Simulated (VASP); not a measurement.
# Sb2Au in VASP: notebook

Sb2Au is run at these levels: LDA; tasks: single point, molecular dynamics.

Program: VASP 6.6.1. These are calculated values, not measurements. Logs are shortened: lines on timing, memory, paths and dates and some standing lists are left out, and cuts for length are marked.

## (1) The cell of the first run

The typed cell holds 3 atoms: a = 4.707 Å, b = 4.707 Å, c = 4.707 Å, α = 60.00°, β = 60.00°, γ = 60.00°.

## (2) Single point, LDA

The input, INCAR:

```
SYSTEM = Sb2Au
ALGO = Normal
EDIFF = 1E-7
ENCUT = 520
GGA = CA
ISIF = 2
ISMEAR = -1
LASPH = .True.
LCHARG = .True.
LELF = .True.
LREAL = .False.
LVHAR = .True.
LWAVE = .False.
NBANDS = 18
NELM = 100
PREC = Accurate
SIGMA = 0.08
```

The input, KPOINTS:

```
k-points
0
Gamma
  5 5 5
  0 0 0
```

The input, POSCAR:

```
Sb2Au
1.0
    0.0000000000      3.3280000000      3.3280000000
    3.3280000000      0.0000000000      3.3280000000
    3.3280000000      3.3280000000      0.0000000000
Sb Au
2 1
Direct
    0.2540682091      0.2519513221      0.2483780048
    0.7397722356      0.7543067909      0.7503401442
    0.0028215144     -0.0051156851      0.0035072115
```

Potentials or basis: VASP PAW LDA potentials, release 64 (Sb, Au).

Started as:

```
$ cat potpaw_LDA.64/Sb/POTCAR potpaw_LDA.64/Au/POTCAR > POTCAR
$ mpirun -np 1 vasp_std > vasp.out
```

OUTCAR:

```text
SYSTEM = Sb2Au
   EDIFF = 1E-7
   ENCUT = 520
   GGA = CA
   ISIF = 2
   ISMEAR = -1
   LASPH = .True.
   LREAL = .False.
   NELM = 100
   PREC = Accurate

 ion  position               nearest neighbor table
   1  0.254  0.252  0.248-   3 2.86   3 2.88   3 2.89   3 2.90   2 3.29   2 3.29   2 3.31   2 3.34
                             2 3.37   2 3.37
   2  0.740  0.754  0.750-   3 2.83   3 2.87   3 2.91   3 2.92   1 3.29   1 3.29   1 3.31   1 3.34
                             1 3.37   1 3.37
   3  0.003  0.995  0.004-   2 2.83   1 2.86   2 2.87   1 2.88   1 2.89   1 2.90   2 2.91   2 2.92

  LATTYP: Found a face centered cubic cell.
 ALAT       =     6.6560000000

  Lattice vectors:

 A1 = (   0.0000000000,   3.3280000000,   3.3280000000)
 A2 = (   3.3280000000,   0.0000000000,   3.3280000000)
 A3 = (   3.3280000000,   3.3280000000,   0.0000000000)

Analysis of symmetry for initial positions (statically):
=====================================================================
 Subroutine PRICEL returns:
 Original cell was already a primitive cell.

 Routine SETGRP: Setting up the symmetry group for a
 face centered cubic supercell.

 Subroutine GETGRP returns: Found  1 space group operations
 (whereof  1 operations were pure point group operations)
 out of a pool of 48 trial point group operations.

The static configuration has the point symmetry C_1 .

Analysis of symmetry for dynamics (positions and initial velocities):
=====================================================================
 Subroutine PRICEL returns:
 Original cell was already a primitive cell.

 Routine SETGRP: Setting up the symmetry group for a
 face centered cubic supercell.

 Subroutine GETGRP returns: Found  1 space group operations
 (whereof  1 operations were pure point group operations)
 out of a pool of 48 trial point group operations.

The dynamic configuration has the point symmetry C_1 .

 Subroutine INISYM returns: Found  1 space group operations
 (whereof  1 operations are pure point group operations),
 and found     1 'primitive' translations

----------------------------------------------------------------------------------------

                                     Primitive cell

  volume of cell :      73.7191

  direct lattice vectors                    reciprocal lattice vectors
     0.000000000  3.328000000  3.328000000    -0.150240385  0.150240385  0.150240385
     3.328000000  0.000000000  3.328000000     0.150240385 -0.150240385  0.150240385
     3.328000000  3.328000000  0.000000000     0.150240385  0.150240385 -0.150240385

  length of vectors
     4.706502736  4.706502736  4.706502736     0.260223980  0.260223980  0.260223980

  position of ions in fractional coordinates (direct lattice)
     0.254068209  0.251951322  0.248378005
     0.739772236  0.754306791  0.750340144
     0.002821514  0.994884315  0.003507212

  ion indices of the primitive-cell ions
   primitive index   ion index
                 1           1
                 2           2
                 3           3

----------------------------------------------------------------------------------------

 KPOINTS: k-points

Automatic generation of k-mesh.
 Grid dimensions read from file:
 generate k-points for:    5    5    5

 Generating k-lattice:

  Cartesian coordinates                     Fractional coordinates (reciprocal lattice)
    -0.030048077  0.030048077  0.030048077     0.200000000  0.000000000  0.000000000
     0.030048077 -0.030048077  0.030048077     0.000000000  0.200000000  0.000000000
     0.030048077  0.030048077 -0.030048077     0.000000000  0.000000000  0.200000000

  Length of vectors
     0.052044796  0.052044796  0.052044796

  Shift w.r.t. Gamma in fractional coordinates (k-lattice)
     0.000000000  0.000000000  0.000000000

 Subroutine IBZKPT returns following result:
 ===========================================

 Found     63 irreducible k-points:

 Following reciprocal coordinates:
            Coordinates               Weight
  0.000000  0.000000  0.000000      1.000000
  0.200000  0.000000  0.000000      2.000000
  0.000000  0.200000  0.000000      2.000000
  0.000000  0.000000  0.200000      2.000000
  0.200000  0.200000  0.200000      2.000000
  0.400000  0.000000  0.000000      2.000000
[... 16 lines left out ...]
  0.200000  0.400000  0.400000      2.000000
  0.400000  0.000000  0.200000      2.000000
 [... further k-points ...]
   k-points           NKPTS =     63   k-points in BZ     NKDIM =     63   number of bands    NBANDS=     18
   number of dos      NEDOS =    301   number of ions     NIONS =      3
   total plane-waves  NPLWV =  46656
   dimension x,y,z NGX =    36 NGY =   36 NGZ =   36
   dimension x,y,z NGXF=    72 NGYF=   72 NGZF=   72
   ions per type =               2   1
   NGX,Y,Z   is equivalent  to a cutoff of  12.72, 12.72, 12.72 a.u.
   NGXF,Y,Z  is equivalent  to a cutoff of  25.43, 25.43, 25.43 a.u.
 SYSTEM =  Sb2Au
   PREC   = accura    normal or accurate (medium, high low for compatibility)
   ISTART =      0    job   : 0-new  1-cont  2-samecut
   ICHARG =      2    charge: 1-file 2-atom 10-const
   ISPIN  =      1    spin polarized calculation?
   LNONCOLLINEAR =      F non collinear calculations
   LSORBIT =      F    spin-orbit coupling
   LASPH  =      T    aspherical Exc in radial PAW
   ENCUT  =  520.0 eV  38.22 Ry    6.18 a.u.   8.75  8.75  8.75*2*pi/ulx,y,z
   NELM   =    100;   NELMIN=  2; NELMDL= -5     # of ELM steps
   EDIFF  = 0.1E-06   stopping-criterion for ELM
   LREAL  =      F    real-space projection
   EDIFFG = 0.1E-05   stopping-criterion for IOM
   NSW    =      0    number of steps for IOM
   IBRION =     -1    ionic relax: 0-MD 1-quasi-New 2-CG
   NFREE  =      0    steps in history (QN), initial steepest desc. (CG)
   ISIF   =      2    stress and relaxation
   ISYM   =      2    0-nonsym 1-usesym 2-fastsym
   POTIM  = 0.5000    time-step for ionic-motion
   TEBEG  =    0.0;   TEEND  =   0.0 temperature during run
   PSTRESS=    0.0 pullay stress
   NELECT =      21.0000    total number of electrons
   NUPDOWN=      -1.0000    fix difference up-down
   EMIN   =  10.00;   EMAX   =-10.00  energy-range for DOS
   EFERMI =   0.00;   METHOD = LEGACY
   ISMEAR =    -1;   SIGMA  =   0.08  broadening in eV -4-tet -1-fermi 0-gaus
   EFERMI_NEDOS =   21; number of points for ismear=-14 and -15
   IALGO  =     38    algorithm
   IMIX   =      4    mixing-type and parameters
     AMIX     =   0.40;   BMIX     =  1.00
     AMIX_MAG =   1.60;   BMIX_MAG =  1.00
  volume/ion in A,a.u.               =      24.57       165.83
  Fermi-wavevector in a.u.,A,eV,Ry     =   1.077179  2.035573 15.787043  1.160315
  Thomas-Fermi vector in A             =   2.213084
   LORBIT       =      0    0 simple, 1 ext, 2 COOP (PROOUT), +10 PAW based schemes
   GGA     = CA    functional components
   LHFCALC =     F    Hartree Fock is set to
   AEXX    =    0.0000 exact exchange contribution
   IVDW    =     0    specifies the selected vdW correction
   LEPSILON=     F    determine dielectric tensor
   LRPA    =     F    only Hartree local field effects (RPA)
 non-spin polarized calculation
  energy-cutoff  :      520.00
  volume of cell :       73.72
 maximum number of plane-waves:      1996
   NGX = 17   NGY = 17   NGZ = 17

 number of electron      21.0000000 magnetization

 Free energy of the ion-electron system (eV)
  ---------------------------------------------------
  ext. energy  EPLUGINS =         0.00000000
  ---------------------------------------------------
  free energy    TOTEN  =       -13.80759013 eV

  energy without entropy =      -13.77040282  energy(sigma->0) =      -13.78899647

 E-fermi :   8.6594     XC(G=0): -10.6502

 val. band max:        8.6586697583   @ k =  -0.2000   0.2000  -0.4000
 cond. band min:       8.6662839480   @ k =  -0.4000   0.4000   0.2000
 fundamental gap:      0.0076141897
 Fermi energy:         8.6593645660

 k-point     1 :       0.0000    0.0000    0.0000
  band No.  band energies     occupation
      1      -4.3641      2.00000
      2       1.7672      2.00000
      3       1.9576      2.00000
      4       2.0223      2.00000
      5       2.0409      2.00000
      6       3.2735      2.00000
[... 10 lines left out ...]
     17      11.4391      0.00000
     18      14.5236      0.00000

 k-point     2 :       0.2000    0.0000    0.0000
  band No.  band energies     occupation
      1      -3.9638      2.00000
      2       0.1926      2.00000
      3       2.1488      2.00000
      4       2.1711      2.00000
      5       3.2246      2.00000
      6       3.2251      2.00000
[... 10 lines left out ...]
     17      14.0716      0.00000
     18      16.2197      0.00000

 k-point     3 :       0.0000    0.2000    0.0000
  band No.  band energies     occupation
      1      -3.9718      2.00000
      2       0.2204      2.00000
      3       2.0989      2.00000
      4       2.1452      2.00000
      5       3.2303      2.00000
      6       3.2373      2.00000
[... 10 lines left out ...]
     17      14.1394      0.00000
     18      16.1883      0.00000

 k-point     4 :       0.0000    0.0000    0.2000
  band No.  band energies     occupation
      1      -3.9716      2.00000
      2       0.2202      2.00000
      3       2.0980      2.00000
      4       2.1461      2.00000
      5       3.2303      2.00000
      6       3.2368      2.00000
[... 10 lines left out ...]
     17      14.1373      0.00000
     18      16.1849      0.00000

 k-point     5 :       0.2000    0.2000    0.2000
  band No.  band energies     occupation
      1      -3.9762      2.00000
      2       0.2381      2.00000
      3       2.0862      2.00000
      4       2.1180      2.00000
      5       3.2345      2.00000
      6       3.2415      2.00000
[... 10 lines left out ...]
     17      14.1742      0.00000
     18      16.1813      0.00000

 k-point     6 :       0.4000    0.0000    0.0000
  band No.  band energies     occupation
      1      -2.8637      2.00000
      2      -1.3128      2.00000
      3       2.3881      2.00000
      4       2.3896      2.00000
      5       3.0637      2.00000
      6       3.2512      2.00000
[... 10 lines left out ...]
     17      15.7544      0.00000
     18      17.9564      0.00000

 k-point     7 :       0.0000    0.4000    0.0000
  band No.  band energies     occupation
      1      -2.9149      2.00000
      2      -1.2605      2.00000
      3       2.3224      2.00000
      4       2.3259      2.00000
      5       3.1800      2.00000
      6       3.2626      2.00000
[... 10 lines left out ...]
     17      15.8159      0.00000
     18      17.9548      0.00000

 k-point     8 :       0.0000    0.0000    0.4000
  band No.  band energies     occupation
      1      -2.9137      2.00000
      2      -1.2618      2.00000
      3       2.3231      2.00000
      4       2.3265      2.00000
      5       3.1787      2.00000
      6       3.2634      2.00000
[... 10 lines left out ...]
     17      15.8140      0.00000
     18      17.9551      0.00000
[... 229 lines left out ...]
     17      15.9229      0.00000
     18      16.4883      0.00000

 k-point    20 :       0.4000    0.4000    0.2000
  band No.  band energies     occupation
      1      -3.0086      2.00000
      2      -0.8442      2.00000
      3       2.3054      2.00000
      4       2.3733      2.00000
      5       2.8613      2.00000
      6       3.3349      2.00000
[... 10 lines left out ...]
     17      15.9818      0.00000
     18      16.4824      0.00000

 k-point    21 :       0.0000    0.2000    0.4000
  band No.  band energies     occupation
      1      -2.9973      2.00000
      2      -0.8551      2.00000
      3       2.3220      2.00000
      4       2.4020      2.00000
      5       2.8305      2.00000
      6       3.3302      2.00000
[... 10 lines left out ...]
     17      15.9545      0.00000
     18      16.4795      0.00000

 k-point    22 :      -0.2000    0.2000   -0.2000
  band No.  band energies     occupation
      1      -2.9947      2.00000
      2      -0.8616      2.00000
      3       2.3273      2.00000
      4       2.3954      2.00000
      5       2.8485      2.00000
      6       3.3251      2.00000
[... 10 lines left out ...]
     17      15.9745      0.00000
     18      16.4889      0.00000

 k-point    23 :       0.2000    0.4000    0.4000
  band No.  band energies     occupation
      1      -3.0139      2.00000
      2      -0.8365      2.00000
      3       2.2967      2.00000
      4       2.3810      2.00000
      5       2.8340      2.00000
      6       3.3475      2.00000
[... 10 lines left out ...]
     17      15.9383      0.00000
     18      16.4693      0.00000

 k-point    24 :       0.4000    0.0000    0.2000
  band No.  band energies     occupation
      1      -2.9791      2.00000
      2      -0.8709      2.00000
      3       2.3623      2.00000
      4       2.4555      2.00000
      5       2.7704      2.00000
      6       3.3224      2.00000
[... 10 lines left out ...]
     17      15.9048      0.00000
     18      16.4762      0.00000

 [... further k-points ...]
[... 5 lines left out ...]
  --------------------------------------------------------------------------------------
  -------------------------------------------------------------------------------------
  Total        1.6428608      1.6300393      1.6355120     -0.1099710      0.0302177     -0.1050622
  in kB       35.7051943     35.4265378     35.5454783     -2.3900590      0.6567388     -2.2833735
  external PRESSURE =      35.5590701 kB  Pullay stress =       0.0000000 kB

 VOLUME and BASIS-vectors are now :
 -----------------------------------------------------------------------------
  energy-cutoff  :      520.00
  volume of cell :       73.72
      direct lattice vectors                 reciprocal lattice vectors
     0.000000000  3.328000000  3.328000000    -0.150240385  0.150240385  0.150240385
     3.328000000  0.000000000  3.328000000     0.150240385 -0.150240385  0.150240385
     3.328000000  3.328000000  0.000000000     0.150240385  0.150240385 -0.150240385

 POSITION                                       TOTAL-FORCE (eV/Angst)
 -----------------------------------------------------------------------------------
      1.66510      1.67214      1.68403         0.007441     -0.056317     -0.131538
      5.00747      4.95909      4.97230        -0.068264      0.184931      0.112712
      3.32265      0.02106      3.32036         0.060823     -0.128614      0.018826
 -----------------------------------------------------------------------------------
    total drift:                               -0.000039      0.000187     -0.000037

  FREE ENERGIE OF THE ION-ELECTRON SYSTEM (eV)
  ---------------------------------------------------
  free  energy   TOTEN  =       -13.8075901342 eV

  energy  without entropy=      -13.7704028151  energy(sigma->0) =      -13.78899647
```

Run time: 2.3 min. Hardware: 1 thread of Oxide Virtual Turin-like, shared host; peak memory 0.2 GiB.

Results:

```yaml
Free_energy: -13.8076 eV
Pressure: 3.6 GPa
Largest_force: 0.227 eV/Å
```

Forces in eV/Å, atoms in the order of the input:
```
Sb   0.007 -0.056 -0.132
Sb  -0.068  0.185  0.113
Au   0.061 -0.129  0.019
```

Levels at points of the mesh, in eV from the Fermi level:
```tsv
k point	band 8	band 9	band 10	band 11	band 12	band 13	band 14	band 15
(0.00, 0.00, 0.00)	-0.30	-0.29	-0.24	0.40	0.59	0.67	1.52	2.48
```

Caveat: spin-orbit coupling is left out, which moves the levels of the heavy elements.

## (3) Single point, LDA

The input, INCAR:

```
ALGO     = Normal         # electronic algorithm
EDIFF    = 1E-6           # SCF threshold, eV
ENCUT    = 520            # plane-wave cutoff, eV
GGA      = CA             # functional
ISIF     = 2              # what is computed and relaxed
ISMEAR   = -1             # smearing method
LASPH    = T              # aspherical terms in the spheres
LCHARG   = F              # write CHGCAR
LREAL    = F              # projectors in reciprocal space
LWAVE    = F              # write WAVECAR
NBANDS   = 18             # bands
NELM     = 60             # most SCF steps
PREC     = Accurate       # precision mode
SIGMA    = 0.08           # smearing width, eV
```

The input, KPOINTS:

```
k-points
0
Gamma
  5 5 5
```

The input, POSCAR:

```
Sb2Au
1.0
    0.0000000000      3.3280000000      3.3280000000
    3.3280000000      0.0000000000      3.3280000000
    3.3280000000      3.3280000000      0.0000000000
Sb Au
2 1
Direct
    0.2575700120      0.2539726563      0.2480970553
    0.7314313401      0.7602441406      0.7501101262
    0.0033910757     -0.0115731671      0.0087606671
```

Potentials or basis: VASP PAW LDA potentials, release 64 (Sb, Au).

Started as:

```
$ cat potpaw_LDA.64/Sb/POTCAR potpaw_LDA.64/Au/POTCAR > POTCAR
$ mpirun -np 1 vasp_std > vasp.out
```

OUTCAR:

```text
EDIFF = 1E-6
   ENCUT = 520
   GGA = CA
   ISIF = 2
   ISMEAR = -1
   LASPH = T
   LREAL = F
   NELM = 60
   PREC = Accurate

 ion  position               nearest neighbor table
   1  0.258  0.254  0.248-   3 2.82   3 2.87   3 2.92   3 2.92   2 3.25   2 3.26   2 3.30   2 3.36
                             2 3.40   2 3.41
   2  0.731  0.760  0.750-   3 2.80   3 2.85   3 2.92   3 2.97   1 3.25   1 3.26   1 3.30   1 3.36
                             1 3.40   1 3.41
   3  0.003  0.988  0.009-   2 2.80   1 2.82   2 2.85   1 2.87   1 2.92   2 2.92   1 2.92   2 2.97

  LATTYP: Found a face centered cubic cell.
[... 692 lines left out ...]
     18      16.4835      0.00000

 [... further k-points ...]
[... 5 lines left out ...]
  --------------------------------------------------------------------------------------
  -------------------------------------------------------------------------------------
  Total        1.7482455      1.6993971      1.7269300     -0.1995932      0.0338060     -0.1977506
  in kB       37.9955773     36.9339296     37.5323165     -4.3378677      0.7347253     -4.2978223
  external PRESSURE =      37.4872745 kB  Pullay stress =       0.0000000 kB

 VOLUME and BASIS-vectors are now :
 -----------------------------------------------------------------------------
  energy-cutoff  :      520.00
  volume of cell :       73.72
      direct lattice vectors                 reciprocal lattice vectors
     0.000000000  3.328000000  3.328000000    -0.150240385  0.150240385  0.150240385
     3.328000000  0.000000000  3.328000000     0.150240385 -0.150240385  0.150240385
     3.328000000  3.328000000  0.000000000     0.150240385  0.150240385 -0.150240385

 POSITION                                       TOTAL-FORCE (eV/Angst)
 -----------------------------------------------------------------------------------
      1.67089      1.68286      1.70241        -0.014133     -0.095060     -0.243655
      5.02646      4.93057      4.96430        -0.116533      0.338687      0.160256
      3.31864      0.04044      3.30077         0.130667     -0.243628      0.083398
 -----------------------------------------------------------------------------------
    total drift:                               -0.000147      0.000285     -0.000097

  FREE ENERGIE OF THE ION-ELECTRON SYSTEM (eV)
  ---------------------------------------------------
  free  energy   TOTEN  =       -13.7879065231 eV

  energy  without entropy=      -13.7493447648  energy(sigma->0) =      -13.76862564
```

stdout:

```text
POSCAR found type information on POSCAR SbAu
 POSCAR found :  2 types and       3 ions
 scaLAPACK will be used
 LDA part: xc-table for (Slater(with rela. corr.)+CA(PZ))
 , standard interpolation
 POSCAR, INCAR and KPOINTS ok, starting setup
 FFT: planning ... GRIDC
 FFT: planning ... GRID_SOFT
 FFT: planning ... GRID
 WAVECAR not read
 entering main loop
```

Wall time 1.7 min (1 thread of Oxide Virtual Turin-like, shared host); peak memory 0.19 GiB.

Results:

```
Free energy   : -13.7879 eV
Pressure      : 3.7 GPa
Largest force : 0.392 eV/Å
```

Forces on the atoms (eV/Å):
```
Sb  -0.014 -0.095 -0.244
Sb  -0.117  0.339  0.160
Au   0.131 -0.244  0.083
```

Levels at points of the mesh, in eV from the Fermi level:
| k point | band 8 | band 9 | band 10 | band 11 | band 12 | band 13 |
| --- | --- | --- | --- | --- | --- | --- |
| (0.00, 0.00, 0.00) | -0.32 | -0.30 | -0.21 | 0.28 | 0.64 | 0.77 |

Caveat: spin-orbit coupling is left out, which moves the levels of the heavy elements.

[end of part 1 of 2]
